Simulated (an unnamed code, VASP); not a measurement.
# Al36Ga12HN48 (H transfer from N to N): VASP beside the unnamed code, part 3 of 3

Aim: how closely do two programs agree when they are given the same cell, functional and k mesh? Of the first pair: The cell is taken from a series of runs on this material, whose earlier steps may have relaxed, scaled, displaced or heated it; both programs get it as it stands.

VASP 6.6.1 and the unnamed code.

So far. Step 3 (VASP: single point, r2SCAN): The run ends at a pressure of -1.58 GPa, with forces up to 0.48 eV/Å. Step 6 (VASP: single point, PBEsol, start cell, pair 2): The run ends at a pressure of 2.18 GPa, with forces up to 12 eV/Å.

## (9) VASP: single point, PBEsol, relaxed atoms in a fixed cell, pair 3

Level of this step: PBEsol, spin-polarised from a ferromagnetic start; plane waves and PAW (Al, Ga_d, N, H) (VASP).

The same cell, functional and mesh now go to VASP, with its own data sets.

INCAR reads:

```
SYSTEM = Al36Ga12HN48
PREC = Accurate
ENCUT = 520
EDIFF = 1E-06
NELM = 200
ISMEAR = 0
SIGMA = 0.01
LREAL = Auto
ALGO = Normal
GGA = PS
NBANDS = 320
ISPIN = 2
MAGMOM = 0 0 0 0 0 0 0 0 0 0 0 0 0 0 0 0 0 0 0 0 0 0 0 0 0 0 0 0 0 0 0 0 0 0 0 0 0 0 0 0 0 0 0 0 0 0 0 0 0.01 0.01 0.01 0.01 0.01 0.01 0.01 0.01 0.01 0.01 0.02 0.01 0.01 0.01 0.01 0.01 0.01 0.01 0.01 0.01 0.01 0.01 0.01 0.01 0.01 0.01 0.01 0.01 0.01 0.01 0.01 0.01 0.01 0.01 0.01 0.01 0.01 0.01 0.01 0.01 0.01 0.01 0.01 0.01 0.01 0.01 0.01 0.01 0
LORBIT = 11
LWAVE = .FALSE.
LCHARG = .FALSE.
ISIF = 2
ISYM = 0
NUPDOWN = 1
LASPH = .TRUE.
GGA_COMPAT = .FALSE.
NCORE = 2
```

POSCAR reads:

```
Al36Ga12HN48
1.0
   10.0869230300      0.0000000000      0.0002529100
    0.0000000000      9.3901587300      0.0000000000
   -0.0064480300      0.0000000000     10.8360210300
Al Ga N H
36 12 48 1
Direct
    0.2502941544      0.1664305622      0.0835080106
    0.0006423684      0.1665784297      0.4171012639
[... 1 atom line left out ...]
    0.2498929077      0.1666788118      0.5831571827
[... 2 atom lines left out ...]
    0.2503632493      0.5000241140      0.0836169282
    0.9984449877      0.5001265607      0.4160909585
[... 1 atom line left out ...]
    0.2434937785      0.4999567594      0.5835521160
[... 5 atom lines left out ...]
    0.2498893660      0.8333763563      0.5831631217
[... 3 atom lines left out ...]
    0.4997806749      0.1660749599      0.4166447659
[... 1 atom line left out ...]
    0.7512780120      0.1655034733      0.5828169523
[... 3 atom lines left out ...]
    0.5015293473      0.5000887010      0.4028937242
    0.5006100380      0.3322034134      0.1634069984
    0.7545090444      0.5000992459      0.5831763111
    0.4997813072      0.5000812981      0.9182373635
    0.5011674391      0.3214405612      0.6719919077
[... 1 atom line left out ...]
    0.4997580384      0.8341157699      0.4166470611
    0.5006566445      0.6680528036      0.1634161732
    0.7512801471      0.8345969027      0.5828057950
[... 1 atom line left out ...]
    0.5011692572      0.6789457657      0.6720893091
[... 2 atom lines left out ...]
    0.2494030942      0.3330383707      0.3327662539
    0.2491756563      0.3332374340      0.8333442936
    0.2494610551      0.6667596964      0.3328019428
    0.2491707790      0.6665635779      0.8333322264
[... 2 atom lines left out ...]
    0.7509753868      0.3316827831      0.3315899025
[... 1 atom line left out ...]
    0.7510025377      0.6682482286      0.3315681838
[... 3 atom lines left out ...]
    0.3125361658      0.1667200562      0.4200748316
[... 5 atom lines left out ...]
    0.0549621333      0.3338564719      0.3330256626
[... 1 atom line left out ...]
    0.3149910838      0.4998778628      0.4217306604
    0.3120656645      0.3332501688      0.1627094231
[... 1 atom line left out ...]
    0.0575185631      0.5001430847      0.5832325416
    0.3124820247      0.4998605066      0.9199501895
    0.3133467258      0.3346161322      0.6621140943
    0.0550462653      0.6664138606      0.3330471311
[... 1 atom line left out ...]
    0.3125018398      0.8330581655      0.4200346988
    0.3121125518      0.6666669796      0.1627519159
[... 3 atom lines left out ...]
    0.3133452893      0.6652136911      0.6620113618
[... 5 atom lines left out ...]
    0.5624128193      0.1651989767      0.5826987423
[... 2 atom lines left out ...]
    0.5564414655      0.3312618633      0.3307434988
    0.5617843304      0.5001510912      0.0835804167
    0.8096039101      0.4999341839      0.4196509626
[... 1 atom line left out ...]
    0.5560635645      0.3326798937      0.8352949170
    0.5562593076      0.5001527284      0.5836755201
[... 1 atom line left out ...]
    0.8089678953      0.3335756481      0.6626281118
    0.5564501289      0.6689485112      0.3307520295
[... 3 atom lines left out ...]
    0.5561008691      0.6675481876      0.8353533986
    0.5624033623      0.8351037505      0.5827020519
[... 1 atom line left out ...]
    0.8090450859      0.6664659121      0.6626361309
    0.4523060495      0.5009468142      0.5785005744
```

KPOINTS reads:

```
Points of the shifted mesh
1
Reciprocal
 0.2500000000  0.2500000000  0.2500000000 1
```

PAW data sets: Al, Ga_d, N and H (PBE family, release 64).

Started as:

```
> mpirun -np 8 vasp_std
```

Log:

```text
[... set-up lines as in an earlier step ...]
 entering main loop
       N       E                     dE             d eps       ncg     rms          rms(c)
DAV:   1     0.725893207732E+04    0.72589E+04   -0.18345E+05  1280   0.199E+03
DAV:   2     0.125688729789E+04   -0.60020E+04   -0.56381E+04  1352   0.586E+02
DAV:   3    -0.588572271218E+03   -0.18455E+04   -0.17066E+04  1752   0.245E+02
DAV:   4    -0.814015517954E+03   -0.22544E+03   -0.22245E+03  1856   0.908E+01
[...]
DAV:  16    -0.720172363066E+03   -0.81717E-05   -0.92475E-05  2184   0.359E-02    0.761E-03
DAV:  17    -0.720172365600E+03   -0.25339E-05   -0.29277E-05  1424   0.215E-02    0.493E-03
DAV:  18    -0.720172365958E+03   -0.35806E-06   -0.39115E-06  1032   0.147E-02
   1 F= -.72017237E+03 E0= -.72017237E+03  d E =-.605212E-30  mag=     1.0000
```

OUTCAR, selected parts (step 9):

```text
  FREE ENERGIE OF THE ION-ELECTRON SYSTEM (eV)
  ---------------------------------------------------
  free  energy   TOTEN  =      -720.1723659579 eV

  energy  without entropy=     -720.1723659579  energy(sigma->0) =     -720.17236596

 magnetization (x)
# of ion       s       p       d       tot
------------------------------------------
    1        0.001   0.000   0.000   0.001
    2        0.001   0.000   0.000   0.001
    3        0.001   0.000   0.000   0.001
    4        0.002   0.000   0.000   0.002
    5        0.001   0.000   0.000   0.001
    6        0.001   0.000   0.000   0.001
    7        0.001  -0.000   0.000   0.001
    8        0.001   0.000   0.000   0.001
    9        0.001   0.000   0.000   0.001
   10        0.002   0.000   0.000   0.002
   11        0.001   0.000   0.000   0.001
   12        0.001   0.000   0.000   0.001
   13        0.001   0.000   0.000   0.001
[...]
--------------------------------------------------
tot          0.401   0.154  -0.002   0.553
```

The run ends at a pressure of 1.63 GPa, with forces up to 0.076 eV/Å.

## (10) Comparison

The two programs side by side:

```
                             quantity  unnamed  VASP  difference
total moment, fixed by the input (μB)    1.00  1.00        0.00
```

The largest component of a force difference here is 70 meV/Å.

## (11) Results

```json
{"r.m.s. force difference (single point, r2SCAN)": "30 meV/Å", "r.m.s. force difference (single point, PBEsol, start cell, pair 2)": "1.3 % of the r.m.s. force", "difference in total moment, fixed by the input (single point, PBEsol, relaxed atoms in a fixed cell, pair 3)": "0 μB", "r.m.s. force difference (single point, PBEsol, relaxed atoms in a fixed cell, pair 3)": "7.2 meV/Å"}
```

In words: The r.m.s. force difference is 30 meV/Å (single point, r2SCAN), beyond the 12 meV/Å picked in this series as the mark of a large difference. What causes the difference of the single point, r2SCAN pair stays open here. How closely two codes agree says nothing of how well the functional describes the real material.

[Lines on the potential files, build, host, timing and source positions are cut from VASP's logs without a mark.]

[Logs are printed without paths, hosts, clocks, repeated set-up lines and the standing remarks that a program may print on its own settings, such as how far it seeks lower states.]

[Hosts, paths, dates, database ids (printed as entryN), source tags and the programs' standing remarks are cut or masked in the printed files.]

[VASP runs that did not converge can be left out without a line of their own.]
